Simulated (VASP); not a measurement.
**TiTe2: formation energy of a vacancy on the Ti site**

How easily does a vacancy on the Ti site form in TiTe2? The host is relaxed first, then a supercell is run with and without the defect. The start is a cell from a database of measured crystal structures.

Program: VASP 6.6.1. Level of theory: PBE, no spin polarisation; plane waves and PAW (Te, Ti), in the first sound run; inputs show where later runs differ. Results are calculated unless marked as measured.

Most raw output is cut from this account.

## (1) The host crystal

Symmetry: P-3m1, No. 164, trigonal system. Conventional cell: a = 3.777 Å, b = 3.777 Å, c = 6.498 Å, α = 90.00°, β = 90.00°, γ = 120.00°. Nearest to Te lie 3 Ti at 2.77 Å. Nearest to Ti lie 6 Te at 2.77 Å. Farther neighbours and most contacts between anions are not listed.

Structure file:

```xyz
3
Lattice="3.7770 0.0000 0.0000 -1.8885 3.2710 0.0000 0.0000 0.0000 6.4980" Properties=species:S:1:pos:R:3 pbc="T T T"
Te    0.0000    2.1807    4.7903
Te    1.8885    1.0903    1.7077
Ti    0.0000    0.0000    0.0000
```

## (2) The host at zero pressure

First cell and atoms are relaxed at a raised cutoff, so that later runs start from this functional's own cell.

Contents of INCAR:

```
SYSTEM = TiTe2
PREC = Accurate
ENCUT = 350
EDIFF = 1E-06
NELM = 120
ISMEAR = 0
SIGMA = 0.05
LREAL = .FALSE.
ALGO = Normal
GGA = PE
NBANDS = 14
LASPH = .TRUE.
LORBIT = 11
LWAVE = .FALSE.
LCHARG = .FALSE.
KPAR = 4
IBRION = 2
NSW = 40
ISIF = 3
EDIFFG = -0.02
POTIM = 0.4
```

Contents of POSCAR:

```
TiTe2
1.0
    3.7770000000      0.0000000000      0.0000000000
   -1.8885000000      3.2709779501      0.0000000000
    0.0000000000      0.0000000000      6.4980000000
Te Ti
2 1
Direct
    0.3333333333      0.6666666667      0.7372000000
    0.6666666667      0.3333333333      0.2628000000
    0.0000000000      0.0000000000      0.0000000000
```

Contents of KPOINTS:

```
Automatic mesh
0
Gamma
6 6 3
0 0 0
```

The projector-augmented-wave data sets are Te and Ti (PBE family, release 64).

Started as:

```
$ mpirun -np 4 vasp_std
```

It took 29 s on 4 MPI ranks of Intel Xeon Platinum 8488C (Sapphire Rapids), shared host; peak memory 0.64 GiB; 1.8 min of CPU time.

This run has no spin polarisation, so a moment on Ti, if there is one, isn't seen. The k-mesh is coarse for a metal. The data set Ti keeps the semicore shell frozen, which is cheaper and a little less accurate. The run keeps the 12 symmetry operations of its start, so it cannot find a distortion of lower symmetry.

Step by step:

```csv
step,energy less that of the first step (eV),largest force (eV/Å),pressure (GPa),volume (Å³)
1,0.0000,0.1029,0.25,80.28
2,-0.0012,0.1024,0.08,80.67
3,-0.0023,0.1022,-0.31,81.56
4,-0.0031,0.0673,-0.20,81.58
5,-0.0037,0.0083,0.01,81.61
6,-0.0038,0.0140,0.09,81.62
7,-0.0042,0.0108,0.08,81.73
8,-0.0049,0.0012,0.03,82.05
```

```csv
"conventional cell, symmetrised",before,after,change
a (Å),3.777,3.790,+0.4 %
b (Å),3.777,3.790,+0.4 %
c (Å),6.498,6.595,+1.5 %
volume (Å³/atom),26.76,27.35,+2.2 %
```

The atoms that moved most (Å, as changes of fractional coordinates times the final cell):

```csv
atom,dx,dy,dz,length
Te1,0.000,0.000,0.036,0.036
Te2,0.000,0.000,-0.036,0.036
```

The relaxed structure:

```
Te Ti
1.0
     3.79022    0.00000    0.00000
    -1.89511    3.28243    0.00000
     0.00000    0.00000    6.59505
Te Ti
2 1
Direct
  0.33333 0.66667 0.74271
  0.66667 0.33333 0.25729
  0.00000 0.00000 0.00000
```

Numbers from this step:

| Item | Value |
| --- | --- |
| electronic cycles | 56 |
| electrons | 16 |
| free energy (TOTEN) | -16.11 eV |
| energy at zero smearing | -16.11 eV |
| Fermi energy | 5.425 eV |
| labelled metallic, from the levels on this mesh | yes |

The run ended after 8 ionic steps, 0.005 eV below its first step, once forces and stress met EDIFFG = -0.02.

## (3) The supercell without the defect

System of this step: TiTe2. It takes space group P-3m1 (No. 164, trigonal). Conventional cell: a = 3.790 Å, b = 3.790 Å, c = 6.595 Å, α = 90.00°, β = 90.00°, γ = 120.00°. Te has 3 Ti at 2.77 Å nearest. Nearest to Ti lie 6 Te at 2.77 Å. Farther neighbours and most contacts between anions are not listed.

The same cell, mesh and cutoff without the defect give the energy to subtract and, in a gapped host, the band edges to count from, so that most errors cancel.

Contents of INCAR:

```
SYSTEM = TiTe2
PREC = Normal
ENCUT = 300
EDIFF = 1E-05
NELM = 120
ISMEAR = 1
SIGMA = 0.2
LREAL = Auto
ALGO = Fast
GGA = PE
NBANDS = 124
LASPH = .TRUE.
LORBIT = 11
LWAVE = .FALSE.
LCHARG = .FALSE.
KPAR = 4
```

Contents of POSCAR:

```
TiTe2
1.0
   -5.6853311748      3.2824274842      6.5950495865
    5.6853311748     -3.2824274842      6.5950495865
    5.6853311748      9.8472824526    -19.7851487595
Te Ti
24 12
Direct
    0.7046888931      0.5380222264      0.1666666667
    0.2046888931      0.0380222264      0.1666666667
    0.2046888931      0.5380222264      0.3333333333
    0.7046888931      0.0380222264      0.3333333333
    0.7046888931      0.5380222264      0.5000000000
    0.2046888931      0.0380222264      0.5000000000
    0.2046888931      0.5380222264      0.6666666667
    0.7046888931      0.0380222264      0.6666666667
    0.7046888931      0.5380222264      0.8333333333
    0.2046888931      0.0380222264      0.8333333333
    0.2046888931      0.5380222264      0.0000000000
    0.7046888931      0.0380222264      0.0000000000
    0.2953111069      0.4619777736      0.1666666667
    0.7953111069      0.9619777736      0.1666666667
    0.7953111069      0.4619777736      0.3333333333
    0.2953111069      0.9619777736      0.3333333333
    0.2953111069      0.4619777736      0.5000000000
    0.7953111069      0.9619777736      0.5000000000
    0.7953111069      0.4619777736      0.6666666667
    0.2953111069      0.9619777736      0.6666666667
    0.2953111069      0.4619777736      0.8333333333
    0.7953111069      0.9619777736      0.8333333333
    0.7953111069      0.4619777736      0.0000000000
    0.2953111069      0.9619777736      0.0000000000
    0.0000000000      0.0000000000      0.0000000000
    0.5000000000      0.5000000000      0.0000000000
    0.5000000000      0.0000000000      0.1666666667
    0.0000000000      0.5000000000      0.1666666667
    0.0000000000      0.0000000000      0.3333333333
    0.5000000000      0.5000000000      0.3333333333
    0.5000000000      0.0000000000      0.5000000000
    0.0000000000      0.5000000000      0.5000000000
    0.0000000000      0.0000000000      0.6666666667
    0.5000000000      0.5000000000      0.6666666667
    0.5000000000      0.0000000000      0.8333333333
    0.0000000000      0.5000000000      0.8333333333
```

Contents of KPOINTS:

```
Automatic mesh
0
Gamma
4 4 4
0 0 0
```

Started as:

```
$ mpirun -np 4 vasp_std
```

Wall time 13 min (4 MPI ranks); peak memory 3.7 GiB.

Numbers from this step:

* electronic cycles: 21
* electrons: 192
* free energy (TOTEN): -193.2489 eV
* energy at zero smearing: -193.2478 eV
* Fermi energy: 5.433 eV

Force (size) by element, in eV/Å:

```csv
element,atoms,mean,spread (r.m.s.),least,largest
Te,24,0.0801,0.0000,0.0801,0.0801
Ti,12,0.0000,0.0000,0.0000,0.0000
```

The atoms with the largest values:

```csv
atom,"x, y, z (Å)",force (eV/Å)
Te1,"0.00, 2.19, 4.90","-0.0015, 0.0009, -0.0800"
Te2,"0.00, 2.19, -1.70","-0.0015, 0.0009, -0.0800"
Te3,"3.79, 2.19, -1.70","-0.0015, 0.0009, -0.0800"
Te4,"-1.90, 5.47, -1.70","-0.0015, 0.0009, -0.0800"
Te5,"1.90, 5.47, -1.70","-0.0015, 0.0009, -0.0800"
Te6,"1.90, 5.47, -8.29","-0.0015, 0.0009, -0.0800"
Te7,"5.69, 5.47, -8.29","-0.0015, 0.0009, -0.0800"
Te8,"0.00, 8.75, -8.29","-0.0015, 0.0009, -0.0800"
```

The host is treated as a metal, as its relaxation found a gap under 0.3 eV or none, and only the neutral defect is run.

## (4) Reference Ti

This step: PBE; plane waves and PAW (Ti) (VASP 6.6.1).

System of this step: Ti. Symmetry: P6_3/mmc, No. 194, hexagonal system. The conventional cell has a = 2.950 Å, b = 2.950 Å, c = 4.685 Å, α = 90.00°, β = 90.00°, γ = 120.00°. Ti has 12 Ti at 2.90 to 2.95 Å nearest.

The reference for Ti is its crystal, relaxed at the cutoff of the large cell.

Contents of INCAR:

```
SYSTEM = Ti
PREC = Normal
ENCUT = 300
EDIFF = 1E-05
NELM = 120
ISMEAR = 1
SIGMA = 0.1
LREAL = Auto
ALGO = Fast
GGA = PE
NBANDS = 10
LASPH = .TRUE.
LORBIT = 11
LWAVE = .FALSE.
LCHARG = .FALSE.
KPAR = 4
IBRION = 2
NSW = 25
ISIF = 3
EDIFFG = -0.02
POTIM = 0.4
```

Contents of POSCAR:

```
Ti
1.0
    2.9500000000      0.0000000000      0.0000000000
   -1.4750000000      2.5547749412      0.0000000000
    0.0000000000      0.0000000000      4.6846000000
Ti
2
Direct
    0.0000000000      0.0000000000      0.0000000000
    0.3333333333      0.6666666667      0.5000000000
```

Contents of KPOINTS:

```
Automatic mesh
0
Gamma
10 10 6
0 0 0
```

Potentials, in the order of the species: Ti (PBE family, release 64).

Started as:

```
$ mpirun -np 4 vasp_std
```

Run time: 11 s. Hardware: 4 MPI ranks; peak memory 0.45 GiB; 43 s of CPU time.

The run keeps the 24 symmetry operations of its start, so it cannot find a distortion of lower symmetry.

Step by step:

```csv
step,energy less that of the first step (eV),largest force (eV/Å),pressure (GPa),volume (Å³)
1,0.0000,0.0000,-3.34,35.31
2,-0.0097,0.0000,1.60,33.82
3,-0.0116,0.0000,0.00,34.24
4,-0.0116,0.0000,0.13,34.22
5,-0.0117,0.0000,0.12,34.21
6,-0.0119,0.0000,0.13,34.20
```

```csv
"conventional cell, symmetrised",before,after,change
a (Å),2.950,2.929,-0.7 %
b (Å),2.950,2.929,-0.7 %
c (Å),4.685,4.604,-1.7 %
volume (Å³/atom),17.65,17.10,-3.1 %
```

The relaxed structure:

```xyz
2
Lattice="2.9288 0.0000 0.0000 -1.4644 2.5364 0.0000 0.0000 0.0000 4.6040" Properties=species:S:1:pos:R:3 pbc="T T T"
Ti    0.0000    0.0000    0.0000
Ti    0.0000    1.6910    2.3020
```

Numbers from this step:

| Quantity | Value |
| --- | --- |
| electronic cycles | 34 |
| electrons | 8 |
| free energy (TOTEN) | -15.52 eV |
| energy at zero smearing | -15.52 eV |
| Fermi energy | 3.138 eV |

The run ended after 6 ionic steps, 0.012 eV below its first step, once forces and stress met EDIFFG = -0.02.

Energy at zero smearing: -15.52230 eV.

## (5) Reference Te

This step: PBE; plane waves and PAW (Te) (VASP 6.6.1).

System of this step: Te. The structure is trigonal, space group P3_121 (No. 152). The conventional cell has a = 4.601 Å, b = 4.601 Å, c = 5.900 Å, α = 90.00°, β = 90.00°, γ = 120.00°. Nearest to Te lie 2 Te at 2.84 Å.

Te is not exchanged here; its energy serves the host's formation enthalpy.

Contents of INCAR:

```
SYSTEM = Te
PREC = Normal
ENCUT = 300
EDIFF = 1E-05
NELM = 120
ISMEAR = 0
SIGMA = 0.1
LREAL = Auto
ALGO = Fast
GGA = PE
NBANDS = 15
LORBIT = 11
LWAVE = .FALSE.
LCHARG = .FALSE.
KPAR = 4
LASPH = .TRUE.
IBRION = 2
NSW = 25
ISIF = 3
EDIFFG = -0.02
POTIM = 0.4
```

Contents of POSCAR:

```
Te
1.0
    4.6013525159      0.0000000000      0.0000000000
   -2.3006762580      3.9848881706      0.0000000000
    0.0000000000      0.0000000000      5.9000620010
Te
3
Direct
    0.2566971700      0.0000000000      0.3333333300
    0.0000000000      0.2566971700      0.6666666700
    0.7433028300      0.7433028300      0.0000000000
```

Contents of KPOINTS:

```
Automatic mesh
0
Gamma
7 7 5
0 0 0
```

Potentials, in the order of the species: Te (PBE family, release 64).

Started as:

```
$ mpirun -np 4 vasp_std
```

The job ended after 31 s (4 MPI ranks; peak memory 0.65 GiB).

The gap is read on the k-mesh alone, so it is an upper bound where the band edges lie off the mesh. The run keeps the 6 symmetry operations of its start, so it cannot find a distortion of lower symmetry.

Relaxation path:

```csv
step,energy less that of the first step (eV),largest force (eV/Å),pressure (GPa),volume (Å³)
1,0.0000,0.2350,0.56,108.18
2,-0.0050,0.0638,-0.39,109.76
3,-0.0052,0.0892,-0.26,109.50
4,-0.0071,0.0780,-0.27,109.04
5,-0.0116,0.0587,-0.06,107.68
6,-0.0143,0.0264,0.29,104.98
7,-0.0151,0.0274,-0.06,105.13
8,-0.0151,0.0126,-0.01,105.10
9,-0.0151,0.0175,-0.02,105.11
10,-0.0153,0.0140,0.00,105.06
11,-0.0156,0.0051,0.03,104.93
```

```csv
"conventional cell, symmetrised",before,after,change
a (Å),4.601,4.516,-1.9 %
b (Å),4.601,4.516,-1.9 %
c (Å),5.900,5.942,+0.7 %
volume (Å³/atom),36.06,34.98,-3.0 %
```

The atoms that moved most (Å, as changes of fractional coordinates times the final cell):

```csv
atom,dx,dy,dz,length
Te1,0.060,0.000,0.000,0.060
Te2,-0.030,0.052,0.000,0.060
Te3,-0.030,-0.052,0.000,0.060
```

The relaxed structure:

```xyz
3
Lattice="4.5157 0.0000 0.0000 -2.2578 3.9107 0.0000 0.0000 0.0000 5.9418" Properties=species:S:1:pos:R:3 pbc="T T T"
Te    1.2191    0.0000    1.9806
Te   -0.6096    1.0558    3.9612
Te    1.6483    2.8549    0.0000
```

Numbers from this step:

```yaml
electronic_cycles: 56
electrons: 18
free_energy_toten: -9.430 eV
fermi_energy: 5.732 eV
labelled_metallic_from_the_levels_on_this_mesh: no
gap_on_the_k_mesh: 0.5766 eV
least_direct_gap_on_the_k_mesh: 0.7963 eV
```

The run ended after 11 ionic steps, 0.016 eV below its first step, once forces and stress met EDIFFG = -0.02.

Energy at zero smearing: -9.43035 eV.

## (6) Relaxing the defect

This step: PBE, no spin polarisation; plane waves and PAW (Te, Ti) (VASP 6.6.1).

System of this step: Ti11Te24. The cell holds 35 atoms: 24 Te and 11 Ti. Cell: a = 9.305 Å, b = 9.305 Å, c = 22.820 Å, α = 127.9°, β = 127.9°, γ = 89.7°. It derives from TiTe2. Nearest the centre at fractional (0.000, 0.000, 0.000): Te13 at 2.77 Å, Te9 at 2.77 Å, Te12 at 2.77 Å, Te24 at 2.77 Å, Te22 at 2.77 Å, Te2 at 2.77 Å, Ti29 at 3.79 Å, Ti33 at 3.79 Å.

The host is treated as a metal, since its gap is under 0.3 eV or closed. The run keeps 4 symmetry operations, which cuts the number of k-points but bars distortions that break them. The atoms relax at the host's fixed cell.

Contents of INCAR:

```
SYSTEM = Ti11Te24
PREC = Normal
ENCUT = 300
EDIFF = 1E-05
NELM = 120
ISMEAR = 1
SIGMA = 0.2
LREAL = Auto
ALGO = Fast
GGA = PE
NBANDS = 120
LASPH = .TRUE.
LORBIT = 11
LWAVE = .FALSE.
LCHARG = .TRUE.
KPAR = 4
IBRION = 2
NSW = 50
ISIF = 2
EDIFFG = -0.03
POTIM = 0.4
MAXMIX = 40
ISYM = 2
```

Contents of POSCAR:

```
Ti11Te24
1.0
   -5.6853311748      3.2824274842      6.5950495865
    5.6853311748     -3.2824274842      6.5950495865
    5.6853311748      9.8472824526    -19.7851487595
Te Ti
24 11
Direct
    0.7046888900      0.5380222300      0.1666666700
    0.2046888900      0.0380222300      0.1666666700
    0.2046888900      0.5380222300      0.3333333300
    0.7046888900      0.0380222300      0.3333333300
    0.7046888900      0.5380222300      0.5000000000
    0.2046888900      0.0380222300      0.5000000000
    0.2046888900      0.5380222300      0.6666666700
    0.7046888900      0.0380222300      0.6666666700
    0.7046888900      0.5380222300      0.8333333300
    0.2046888900      0.0380222300      0.8333333300
    0.2046888900      0.5380222300      0.0000000000
    0.7046888900      0.0380222300      0.0000000000
    0.2953111100      0.4619777700      0.1666666700
    0.7953111100      0.9619777700      0.1666666700
    0.7953111100      0.4619777700      0.3333333300
    0.2953111100      0.9619777700      0.3333333300
    0.2953111100      0.4619777700      0.5000000000
    0.7953111100      0.9619777700      0.5000000000
    0.7953111100      0.4619777700      0.6666666700
    0.2953111100      0.9619777700      0.6666666700
    0.2953111100      0.4619777700      0.8333333300
    0.7953111100      0.9619777700      0.8333333300
    0.7953111100      0.4619777700      0.0000000000
    0.2953111100      0.9619777700      0.0000000000
    0.5000000000      0.5000000000      0.0000000000
    0.5000000000      0.0000000000      0.1666666700
    0.0000000000      0.5000000000      0.1666666700
    0.0000000000      0.0000000000      0.3333333300
    0.5000000000      0.5000000000      0.3333333300
    0.5000000000      0.0000000000      0.5000000000
    0.0000000000      0.5000000000      0.5000000000
    0.0000000000      0.0000000000      0.6666666700
    0.5000000000      0.5000000000      0.6666666700
    0.5000000000      0.0000000000      0.8333333300
    0.0000000000      0.5000000000      0.8333333300
```

Contents of KPOINTS:

```
Automatic mesh
0
Gamma
4 4 4
0 0 0
```

Potentials, in the order of the species: Te and Ti (PBE family, release 64).

Started as:

```
$ mpirun -np 4 vasp_std
```

Run time: 51 min. Hardware: 4 MPI ranks; peak memory 4 GiB.

Relaxation path:

```csv
step,energy less that of the first step (eV),largest force (eV/Å)
1,0.0000,0.4960
2,-0.0856,0.3474
3,-0.1421,0.0893
4,-0.1421,0.0853
5,-0.1458,0.0647
6,-0.1517,0.0798
7,-0.1519,0.0875
8,-0.1556,0.0495
9,-0.1579,0.0423
10,-0.1593,0.0706
11,-0.1626,0.0628
```

The atoms that moved most (Å):

```csv
atom,dx,dy,dz,length
Te2,-0.010,0.001,0.100,0.100
Te9,-0.006,0.008,0.100,0.100
Te13,0.006,-0.008,-0.100,0.100
Te22,0.010,-0.001,-0.100,0.100
Te24,-0.062,0.036,-0.025,0.076
Te12,0.062,-0.036,0.025,0.076
Te11,-0.012,0.007,-0.026,0.029
Te23,0.012,-0.007,0.026,0.029
```

The relaxed structure:

```cif
data_structure
_symmetry_space_group_name_H-M 'P 1'
_symmetry_Int_Tables_number 1
_cell_length_a 9.3055
_cell_length_b 9.3055
_cell_length_c 22.8198
_cell_angle_alpha 127.914
_cell_angle_beta 127.914
_cell_angle_gamma 89.737
_cell_volume 984.60
loop_
_atom_site_label
_atom_site_type_symbol
_atom_site_fract_x
_atom_site_fract_y
_atom_site_fract_z
_atom_site_occupancy
Te1 Te 0.70095 0.53709 0.16597 1
Te2 Te 0.21238 0.04436 0.16629 1
Te3 Te 0.20475 0.53843 0.33418 1
Te4 Te 0.70477 0.03606 0.33363 1
Te5 Te 0.70614 0.53734 0.50064 1
Te6 Te 0.20423 0.03543 0.49936 1
Te7 Te 0.20220 0.53588 0.66582 1
Te8 Te 0.70388 0.03517 0.66637 1
Te9 Te 0.71349 0.54548 0.83371 1
Te10 Te 0.20305 0.03919 0.83403 1
Te11 Te 0.20380 0.53503 0.00000 1
Te12 Te 0.70114 0.04534 0.00000 1
Te13 Te 0.28651 0.45452 0.16629 1
Te14 Te 0.79695 0.96082 0.16597 1
Te15 Te 0.79780 0.46412 0.33418 1
Te16 Te 0.29612 0.96483 0.33363 1
Te17 Te 0.29386 0.46266 0.49936 1
Te18 Te 0.79577 0.96457 0.50064 1
Te19 Te 0.79525 0.46157 0.66582 1
Te20 Te 0.29523 0.96394 0.66637 1
Te21 Te 0.29905 0.46291 0.83403 1
Te22 Te 0.78762 0.95564 0.83371 1
Te23 Te 0.79620 0.46497 0.00000 1
Te24 Te 0.29886 0.95466 0.00000 1
Ti25 Ti 0.50000 0.50000 0.00000 1
Ti26 Ti 0.49836 0.99926 0.16609 1
Ti27 Ti 0.99993 0.49902 0.16609 1
Ti28 Ti 0.99892 0.99892 0.33261 1
Ti29 Ti 0.49739 0.49739 0.33159 1
Ti30 Ti 0.50000 0.00000 0.50000 1
Ti31 Ti 0.00000 0.50000 0.50000 1
Ti32 Ti 0.00108 0.00108 0.66739 1
Ti33 Ti 0.50261 0.50261 0.66841 1
Ti34 Ti 0.50164 0.00074 0.83391 1
Ti35 Ti 0.00007 0.50098 0.83391 1
```

The stop cut the electronic loop of the last step short, so that step is set aside; the step before it may be unsound too where the loop had begun to diverge.

The run met its time limit with a largest force of 0.06 eV/Å at its last finished step, short of the threshold. The session uses it under a looser, picked bar, without proof that a minimum is near.

## (7) Formation energies

This step: point defect, PBE; plane waves and PAW (VASP 6.6.1).

Derived from the runs above.

This step gave:

| Property | Result |
| --- | --- |
| formation energy of the neutral defect | 3.225 eV |
| host formation enthalpy | -0.6853 eV/atom |

Formation energy:

```csv
formation energy (eV),largest move (Å)
3.225,0.1004
```

E_f is E(defect cell) less E(perfect cell), corrected for the atoms exchanged with their references.

References, in eV an atom: Ti -7.761 (crystal P6_3/mmc) and Te -3.143 (crystal P3_121). They were run at the supercell's cutoff and functional, without U, and count both elements from their own phases.

## (8) Outcome

| Quantity | Value |
| --- | --- |
| formation energy at charge 0 | 3.225 eV |
| host formation enthalpy | -0.685 eV/atom |

In words: A vacancy on the Ti site costs 3.23 eV, with every exchanged atom at the energy of its element. The crystal is layered and no dispersion term is used, so the spacing and binding between its layers, and what hangs on them, are unreliable. With metallic smearing the value can move by tenths of an eV with the k mesh. The supercell of 36 atoms is small, so interactions between images remain. A relaxation stopped short of its threshold, at a residual force of 0.06 eV/Å, so the energy of that state, where it is used, is an upper bound.

[Lines on the potential files, build, host, timing and source positions are cut from VASP's logs without a mark.]

[Logs are printed without paths, hosts, clocks, repeated set-up lines and the standing remarks that a program may print on its own settings, such as how far it seeks lower states.]

[Hosts, paths, dates, database ids (printed as entryN), source tags and the programs' standing remarks are cut or masked in the printed files.]

[In band tables of VASP the shares of atoms and orbitals are scaled to a sum of 1 inside the atoms' spheres.]

[Runs that stopped without an error message from VASP are left out.]
